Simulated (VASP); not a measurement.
# Sc8Cl7 (a cell with a defect) in VASP: further runs

The runs below take Sc8Cl7 (a cell with a defect) through single point, with PBE.

All numbers are computed with VASP 6.6.1; they aren't measurements. Logs are shortened: lines on timing, memory, paths and dates and some standing lists are left out, and cuts for length are marked.

## Step 1: The crystal as given

The cell holds a defect, 15 atoms: a = 7.040 Å, b = 7.040 Å, c = 9.250 Å, α = 79.03°, β = 100.97°, γ = 120.00°.

## Step 2: Single point, PBE

File INCAR:

```
  PREC = Accurate
  ENCUT = 520
  EDIFF = 1E-7
  ISMEAR = 1
  SIGMA = 0.15
  LREAL = Auto
  LASPH = T
  NELM = 80
  ALGO = Fast
  ISIF = 2
  LWAVE = F
  LCHARG = T
  GGA = PE
  LELF = T
  LVHAR = T
  NBANDS = 82
```

File KPOINTS:

```
Automatic mesh
0
Gamma
  2 2 2
```

File POSCAR:

```
Sc8Cl7
1.0
    7.0402742300     -0.0000005800     -0.0000001300
   -3.5201366200      6.0970566200     -0.0000000500
   -1.7600683100      1.0161763700      9.0241650100
Cl Sc
7 8
Direct
    0.1928236862      0.3026343479      0.1786012377
    0.3060763244      0.1964756010      0.8218733857
    0.1988977875      0.8062922588      0.1787067351
    0.2987195687      0.6907944495      0.8202663698
    0.6954589768      0.2999447715      0.1810641875
    0.6952344322      0.8088578776      0.1778009521
    0.8025163542      0.6885018788      0.8207025393
    0.1234782122      0.3970556620      0.6352039252
    0.3892724014      0.1096076853      0.3599305922
    0.1076900505      0.8992317429      0.6389257125
    0.3924982203      0.6027303762      0.3640096427
    0.5924744342      0.3992107786      0.6318732083
    0.8972995490      0.1072811869      0.3642685078
    0.5987188623      0.8738045519      0.6410152203
    0.8904828848      0.6110279289      0.3504840772
```

Potentials or basis: VASP PAW PBE potentials, release 64 (Cl, Sc_sv).

The run is started by

```bash
cat potpaw_PBE.64/Cl/POTCAR potpaw_PBE.64/Sc_sv/POTCAR > POTCAR
mpirun -np 1 vasp_std > vasp.out
```

OUTCAR:

```text
PREC = Accurate
   ENCUT = 520
   EDIFF = 1E-7
   ISMEAR = 1
   LREAL = Auto
   LASPH = T
   NELM = 80
   ISIF = 2
   GGA = PE

 ion  position               nearest neighbor table
   1  0.193  0.303  0.179-   9 2.59  13 2.60  11 2.62
   2  0.306  0.196  0.822-   8 2.58  12 2.59  10 2.59
   3  0.199  0.806  0.179-  15 2.57   9 2.61  11 2.64
   4  0.299  0.691  0.820-  14 2.58   8 2.59  10 2.64
   5  0.695  0.300  0.181-  15 2.57   9 2.61  13 2.62
   6  0.695  0.809  0.178-  15 2.57  13 2.62  11 2.64
   7  0.803  0.689  0.821-  14 2.58  12 2.60  10 2.62
   8  0.123  0.397  0.635-   2 2.58   4 2.59  11 3.11  13 3.19  12 3.30  15 3.35  14 3.35
   9  0.389  0.110  0.360-   1 2.59   5 2.61   3 2.61  12 3.19  10 3.22  14 3.32
  10  0.108  0.899  0.639-   2 2.59   7 2.62   4 2.64  13 3.18   9 3.22  15 3.31
  11  0.392  0.603  0.364-   1 2.62   6 2.64   3 2.64  12 3.08   8 3.11  14 3.16
  12  0.592  0.399  0.632-   2 2.59   7 2.60  11 3.08   9 3.19  15 3.30   8 3.30  14 3.34
  13  0.897  0.107  0.364-   1 2.60   5 2.62   6 2.62  10 3.18   8 3.19  14 3.27
  14  0.599  0.874  0.641-   7 2.58   4 2.58  11 3.16  13 3.27   9 3.32  12 3.34   8 3.35
  15  0.890  0.611  0.350-   6 2.57   5 2.57   3 2.57  12 3.30  10 3.31   8 3.35

  LATTYP: Found a base centered monoclinic cell.
 ALAT       =    12.1941126705
 B/A-ratio  =     0.5773502685
 C/A-ratio  =     0.7585783340
 COS(beta)  =    -0.2197092368

  Lattice vectors:

 A1 = (   3.5201366200,  -6.0970566200,   0.0000000500)
 A2 = (   7.0402742300,  -0.0000005800,  -0.0000001300)
 A3 = (  -1.7600683100,   1.0161763700,   9.0241650100)

Analysis of symmetry for initial positions (statically):
=====================================================================
 Subroutine PRICEL returns:
 Original cell was already a primitive cell.

 Routine SETGRP: Setting up the symmetry group for a
 base centered monoclinic supercell.

 Subroutine GETGRP returns: Found  1 space group operations
 (whereof  1 operations were pure point group operations)
 out of a pool of  4 trial point group operations.

The static configuration has the point symmetry C_1 .

Analysis of symmetry for dynamics (positions and initial velocities):
=====================================================================
 Subroutine PRICEL returns:
 Original cell was already a primitive cell.

 Routine SETGRP: Setting up the symmetry group for a
 base centered monoclinic supercell.

 Subroutine GETGRP returns: Found  1 space group operations
 (whereof  1 operations were pure point group operations)
 out of a pool of  4 trial point group operations.

The dynamic configuration has the point symmetry C_1 .

 Subroutine INISYM returns: Found  1 space group operations
 (whereof  1 operations are pure point group operations),
 and found     1 'primitive' translations

----------------------------------------------------------------------------------------

                                     Primitive cell

  volume of cell :     387.3618

  direct lattice vectors                    reciprocal lattice vectors
     7.040274230 -0.000000580 -0.000000130     0.142039929  0.082006776  0.018468925
    -3.520136620  6.097056620 -0.000000050     0.000000013  0.164013574 -0.018468933
    -1.760068310  1.016176370  9.024165010     0.000000002  0.000000002  0.110813577

  length of vectors
     7.040274230  7.040274231  9.250189674     0.165050156  0.165050156  0.110813577

  position of ions in fractional coordinates (direct lattice)
     0.192823686  0.302634348  0.178601238
     0.306076324  0.196475601  0.821873386
     0.198897788  0.806292259  0.178706735
     0.298719569  0.690794449  0.820266370
     0.695458977  0.299944772  0.181064187
     0.695234432  0.808857878  0.177800952
     0.802516354  0.688501879  0.820702539
     0.123478212  0.397055662  0.635203925
     0.389272401  0.109607685  0.359930592
     0.107690050  0.899231743  0.638925712
     0.392498220  0.602730376  0.364009643
     0.592474434  0.399210779  0.631873208
     0.897299549  0.107281187  0.364268508
     0.598718862  0.873804552  0.641015220
     0.890482885  0.611027929  0.350484077

  ion indices of the primitive-cell ions
   primitive index   ion index
                 1           1
                 2           2
                 3           3
                 4           4
                 5           5
                 6           6
                 7           7
                 8           8
                 9           9
                10          10
                11          11
                12          12
                13          13
                14          14
                15          15

----------------------------------------------------------------------------------------

 KPOINTS: Automatic mesh

Automatic generation of k-mesh.
 Grid dimensions read from file:
 generate k-points for:    2    2    2

 Generating k-lattice:

  Cartesian coordinates                     Fractional coordinates (reciprocal lattice)
     0.071019964  0.041003388  0.009234463     0.500000000 -0.000000000 -0.000000000
     0.000000007  0.082006787 -0.009234466    -0.000000000  0.500000000  0.000000000
     0.000000001  0.000000001  0.055406788     0.000000000 -0.000000000  0.500000000

  Length of vectors
     0.082525078  0.082525078  0.055406788

  Shift w.r.t. Gamma in fractional coordinates (k-lattice)
     0.000000000  0.000000000  0.000000000

 Subroutine IBZKPT returns following result:
 ===========================================

 Found      8 irreducible k-points:

 Following reciprocal coordinates:
            Coordinates               Weight
  0.000000  0.000000  0.000000      1.000000
  0.500000 -0.000000  0.000000      1.000000
  0.000000  0.500000 -0.000000      1.000000
  0.500000  0.500000 -0.000000      1.000000
  0.000000 -0.000000  0.500000      1.000000
  0.500000 -0.000000  0.500000      1.000000
  0.000000  0.500000  0.500000      1.000000
  0.500000  0.500000  0.500000      1.000000
   k-points           NKPTS =      8   k-points in BZ     NKDIM =      8   number of bands    NBANDS=     82
   number of dos      NEDOS =    301   number of ions     NIONS =     15
   total plane-waves  NPLWV = 204120
   dimension x,y,z NGX =    54 NGY =   54 NGZ =   70
   dimension x,y,z NGXF=   108 NGYF=  108 NGZF=  140
   ions per type =               7   8
   NGX,Y,Z   is equivalent  to a cutoff of  12.75, 12.75, 12.58 a.u.
   NGXF,Y,Z  is equivalent  to a cutoff of  25.50, 25.50, 25.16 a.u.
 SYSTEM =  unknown system
   PREC   = accura    normal or accurate (medium, high low for compatibility)
   ISTART =      0    job   : 0-new  1-cont  2-samecut
   ICHARG =      2    charge: 1-file 2-atom 10-const
   ISPIN  =      1    spin polarized calculation?
   LNONCOLLINEAR =      F non collinear calculations
   LSORBIT =      F    spin-orbit coupling
   LASPH  =      T    aspherical Exc in radial PAW
   ENCUT  =  520.0 eV  38.22 Ry    6.18 a.u.  13.09 13.09 17.20*2*pi/ulx,y,z
   NELM   =     80;   NELMIN=  2; NELMDL= -5     # of ELM steps
   EDIFF  = 0.1E-06   stopping-criterion for ELM
   LREAL  =      T    real-space projection
   EDIFFG = 0.1E-05   stopping-criterion for IOM
   NSW    =      0    number of steps for IOM
   IBRION =     -1    ionic relax: 0-MD 1-quasi-New 2-CG
   NFREE  =      0    steps in history (QN), initial steepest desc. (CG)
   ISIF   =      2    stress and relaxation
   ISYM   =      2    0-nonsym 1-usesym 2-fastsym
   POTIM  = 0.5000    time-step for ionic-motion
   TEBEG  =    0.0;   TEEND  =   0.0 temperature during run
   PSTRESS=    0.0 pullay stress
   NELECT =     137.0000    total number of electrons
   NUPDOWN=      -1.0000    fix difference up-down
   EMIN   =  10.00;   EMAX   =-10.00  energy-range for DOS
   EFERMI =   0.00;   METHOD = LEGACY
   ISMEAR =     1;   SIGMA  =   0.15  broadening in eV -4-tet -1-fermi 0-gaus
   EFERMI_NEDOS =   21; number of points for ismear=-14 and -15
   IALGO  =     68    algorithm
   IMIX   =      4    mixing-type and parameters
     AMIX     =   0.40;   BMIX     =  1.00
     AMIX_MAG =   1.60;   BMIX_MAG =  1.00
  volume/ion in A,a.u.               =      25.82       174.27
  Fermi-wavevector in a.u.,A,eV,Ry     =   1.157736  2.187803 18.236595  1.340352
  Thomas-Fermi vector in A             =   2.294344
   LORBIT       =      0    0 simple, 1 ext, 2 COOP (PROOUT), +10 PAW based schemes
   GGA     = PE    functional components
   LHFCALC =     F    Hartree Fock is set to
   AEXX    =    0.0000 exact exchange contribution
   IVDW    =     0    specifies the selected vdW correction
   LEPSILON=     F    determine dielectric tensor
   LRPA    =     F    only Hartree local field effects (RPA)
 non-spin polarized calculation
 RMM-DIIS sequential band-by-band and
 Methfessel and Paxton  Order N= 1 SIGMA  =   0.15
  energy-cutoff  :      520.00
  volume of cell :      387.36
 maximum number of plane-waves:     10456
 NGX is ok and might be reduce to    54
   NGX = 27   NGY = 27   NGZ = 35

 number of electron     137.0000005 magnetization

 Free energy of the ion-electron system (eV)
  ---------------------------------------------------
  ext. energy  EPLUGINS =         0.00000000
  ---------------------------------------------------
  free energy    TOTEN  =       -81.86279446 eV

  energy without entropy =      -81.78022420  energy(sigma->0) =      -81.83527104

 E-fermi :   3.2722     XC(G=0):  -8.8058

 val. band max:        3.2604837170   @ k =   0.0000   0.5000  -0.0000
 cond. band min:       3.2891110563   @ k =   0.0000   0.5000  -0.0000
 fundamental gap:      0.0286273393
 Fermi energy:         3.2722084957

 k-point     1 :       0.0000    0.0000    0.0000
  band No.  band energies     occupation
      1     -46.6331      2.00000
      2     -46.5508      2.00000
      3     -46.5193      2.00000
      4     -46.5080      2.00000
      5     -46.4895      2.00000
      6     -46.4635      2.00000
[... 72 lines left out ...]
     79       4.9029     -0.00000
     80       4.9549     -0.00000

 k-point     2 :       0.5000   -0.0000    0.0000
  band No.  band energies     occupation
      1     -46.6328      2.00000
      2     -46.5496      2.00000
      3     -46.5199      2.00000
      4     -46.5083      2.00000
      5     -46.4896      2.00000
      6     -46.4632      2.00000
[... 72 lines left out ...]
     79       5.0631     -0.00000
     80       5.2145     -0.00000
[... 413 lines left out ...]
     79       5.0842     -0.00000
     80       5.2553     -0.00000

 k-point     8 :       0.5000    0.5000    0.5000
  band No.  band energies     occupation
      1     -46.6329      2.00000
      2     -46.5497      2.00000
      3     -46.5199      2.00000
      4     -46.5076      2.00000
      5     -46.4901      2.00000
      6     -46.4634      2.00000
[... 72 lines left out ...]
     79       5.1014     -0.00000
     80       5.1443     -0.00000
 [bands above 80 left out]

------------------------ aborting loop because EDIFF is reached ----------------------------------------

  FORCE on cell =-STRESS in cart. coord.  units (eV):
  Direction    XX          YY          ZZ          XY          YZ          ZX
  --------------------------------------------------------------------------------------
  -------------------------------------------------------------------------------------
  Total       -2.3987511     -2.0197701      1.9513716      0.1118747     -0.0073834      0.0022926
  in kB       -9.9215368     -8.3540237      8.0711190      0.4627279     -0.0305385      0.0094825
  external PRESSURE =      -3.4014805 kB  Pullay stress =       0.0000000 kB

 VOLUME and BASIS-vectors are now :
 -----------------------------------------------------------------------------
  energy-cutoff  :      520.00
  volume of cell :      387.36
      direct lattice vectors                 reciprocal lattice vectors
     7.040274230 -0.000000580 -0.000000130     0.142039929  0.082006776  0.018468925
    -3.520136620  6.097056620 -0.000000050     0.000000013  0.164013574 -0.018468933
    -1.760068310  1.016176370  9.024165010     0.000000002  0.000000002  0.110813577

 POSITION                                       TOTAL-FORCE (eV/Angst)
 -----------------------------------------------------------------------------------
     -0.02213      2.02667      1.61173        -0.000455     -0.000391     -0.013393
      0.01669      2.03309      7.41672         0.000772      0.001201      0.030185
     -1.75250      5.09761      1.61268         0.003350      0.001186     -0.015010
     -1.77235      5.04535      7.40222         0.007953     -0.003232      0.021950
      3.52169      2.01277      1.63395         0.000373     -0.003608     -0.026873
      1.73441      5.11233      1.60450        -0.001923      0.001909     -0.015526
      1.78182      5.03181      7.40616        -0.004797     -0.001842      0.022554
     -1.64637      3.06635      5.73219        -0.019427     -0.026313     -0.020856
      1.72125      1.03404      3.24807        -0.014327      0.008890      0.032289
     -3.53180      6.13193      5.76577        -0.009412      0.019692     -0.029853
      0.00092      4.04478      3.28488         0.007036     -0.010895     -0.009583
      1.65377      3.07610      5.70213         0.018188     -0.021554     -0.032396
      5.29845      1.02426      3.28722         0.013776      0.001134      0.042217
      0.01100      5.97902      5.78463         0.007347      0.032879      0.000667
      3.50147      4.08162      3.16283        -0.008452      0.000945      0.013629
 -----------------------------------------------------------------------------------
    total drift:                                0.000870     -0.002450     -0.000081

  FREE ENERGIE OF THE ION-ELECTRON SYSTEM (eV)
  ---------------------------------------------------
  free  energy   TOTEN  =       -81.8627944592 eV

  energy  without entropy=      -81.7802241996  energy(sigma->0) =      -81.83527104
```

It took 13 min on 1 thread of Intel Xeon Platinum 8488C (Sapphire Rapids), shared host; peak memory 0.53 GiB.

Results:

```yaml
Free_energy: -81.8628 eV
Pressure: -0.3 GPa
Largest_force: 0.044 eV/Å
Band_gap_on_the_k_mesh: none (metal or under the smearing width)
```

Forces in eV/Å, atoms in the order of the input:
```
Cl   0.000  0.000 -0.013
Cl   0.001  0.001  0.030
Cl   0.003  0.001 -0.015
Cl   0.008 -0.003  0.022
Cl   0.000 -0.004 -0.027
Cl  -0.002  0.002 -0.016
Cl  -0.005 -0.002  0.023
Sc  -0.019 -0.026 -0.021
Sc  -0.014  0.009  0.032
Sc  -0.009  0.020 -0.030
Sc   0.007 -0.011 -0.010
Sc   0.018 -0.022 -0.032
Sc   0.014  0.001  0.042
Sc   0.007  0.033  0.001
Sc  -0.008  0.001  0.014
```

Caveat: the k mesh is coarse (spacing up to 0.52 Å⁻¹), so the values aren't converged; an odd number of electrons without spin polarisation forces a metal; a magnetic or distorted state may lie lower.

## Step 3: Single point, PBE

File INCAR:

```
SYSTEM = Sc8Cl7
ALGO = Fast ; EDIFF = 1E-6
ENCUT = 520 ; GGA = PE
ISIF = 2 ; ISMEAR = 1
LASPH = .TRUE. ; LCHARG = .TRUE.
LELF = .TRUE. ; LREAL = Auto
LVHAR = .TRUE. ; LWAVE = .FALSE.
NBANDS = 82 ; NELM = 100
PREC = Accurate ; SIGMA = 0.15
```

File KPOINTS:

```
k-points
0
G
  2 2 2
  0 0 0
```

File POSCAR:

```
Sc8Cl7
1.0
    7.0402742300     -0.0000005800     -0.0000001300
   -3.5201366200      6.0970566200     -0.0000000500
   -1.7600683100      1.0161763700      9.0241650100
Cl Sc
7 8
Direct
    0.1129912519      0.2529072845      0.1190000433
    0.3213177595      0.2138260263      0.8192325876
    0.1661876469      0.7548537932      0.1831372828
    0.3428898363      0.7534613896      0.8166696945
    0.6770965062      0.2923585996      0.1807082540
    0.6570621580      0.7434492959      0.1816819751
    0.8264883396      0.7494472461      0.8145251263
    0.1394339025      0.4345867491      0.6595784799
    0.3590523177      0.0745665190      0.3364474217
    0.1124463204      0.9082776400      0.6226840992
    0.3836312251      0.5948145245      0.3715825316
    0.6247784428      0.4342906730      0.6507350094
    0.8697516970      0.0726124106      0.3269713168
    0.6063608123      0.9016562168      0.6140797645
    0.8839729394      0.5855685462      0.3805992178
```

Potentials or basis: VASP PAW PBE potentials, release 64 (Cl, Sc_sv).

The run is started by

```bash
cat potpaw_PBE.64/Cl/POTCAR potpaw_PBE.64/Sc_sv/POTCAR > POTCAR
mpirun -np 1 vasp_std > vasp.out
```

It took 19 min on 1 thread of Intel Xeon Platinum 8488C (Sapphire Rapids), shared host; peak memory 0.53 GiB.

It converged, with:

| Quantity | Value |
| --- | --- |
| Free energy | -81.3612 eV |
| Pressure | -0.6 GPa |
| Largest force | 0.867 eV/Å |
| Band gap on the k mesh | none (metal or under the smearing width) |

Forces in eV/Å, atoms in the order of the input:
```
Cl   0.439  0.104  0.740
Cl  -0.077  0.019 -0.013
Cl  -0.045  0.020 -0.100
Cl  -0.034 -0.089  0.000
Cl   0.027  0.005 -0.082
Cl   0.017  0.046 -0.078
Cl  -0.048 -0.032  0.024
Sc   0.046 -0.013 -0.233
Sc  -0.097  0.026 -0.068
Sc  -0.029 -0.024  0.001
Sc  -0.017  0.008 -0.110
Sc  -0.055 -0.018 -0.109
Sc  -0.050 -0.019  0.142
Sc  -0.040 -0.024 -0.067
Sc  -0.037 -0.010 -0.047
```

Stress tensor (GPa, compression positive):
```
-0.02  0.08 -0.97
 0.08 -1.52 -0.35
-0.97 -0.35 -0.19
```

Levels at points of the mesh, in eV from the Fermi level:
| k point | band 64 | band 65 | band 66 | band 67 | band 68 | band 69 | band 70 | band 71 | band 72 | band 73 |
| --- | --- | --- | --- | --- | --- | --- | --- | --- | --- | --- |
| (0.00, 0.00, 0.00) | -0.62 | -0.48 | -0.37 | -0.35 | -0.22 | -0.17 | 0.01 | 0.11 | 0.70 | 0.86 |
| (0.50, 0.00, 0.00) | -0.87 | -0.37 | -0.27 | -0.13 | -0.09 | 0.05 | 0.14 | 0.36 | 0.54 | 0.57 |
| (0.00, 0.50, 0.00) | -0.85 | -0.43 | -0.41 | -0.19 | -0.12 | 0.15 | 0.20 | 0.53 | 0.61 | 0.64 |
| (0.50, 0.50, 0.00) | -0.86 | -0.34 | -0.25 | -0.14 | -0.09 | 0.07 | 0.14 | 0.40 | 0.55 | 0.62 |
| (0.00, 0.00, 0.50) | -0.63 | -0.47 | -0.38 | -0.37 | -0.25 | -0.19 | -0.05 | 0.03 | 0.73 | 0.88 |
| (0.50, 0.00, 0.50) | -0.86 | -0.36 | -0.26 | -0.13 | -0.10 | 0.07 | 0.17 | 0.38 | 0.51 | 0.57 |
| (0.00, 0.50, 0.50) | -0.86 | -0.44 | -0.42 | -0.19 | -0.11 | 0.15 | 0.20 | 0.51 | 0.59 | 0.65 |
| (0.50, 0.50, 0.50) | -0.87 | -0.33 | -0.25 | -0.14 | -0.09 | 0.09 | 0.12 | 0.40 | 0.56 | 0.62 |

Caveat: the k mesh is coarse (spacing up to 0.52 Å⁻¹), so the values aren't converged; an odd number of electrons without spin polarisation forces a metal; a magnetic or distorted state may lie lower.

(Continued in part 2 of 2.)
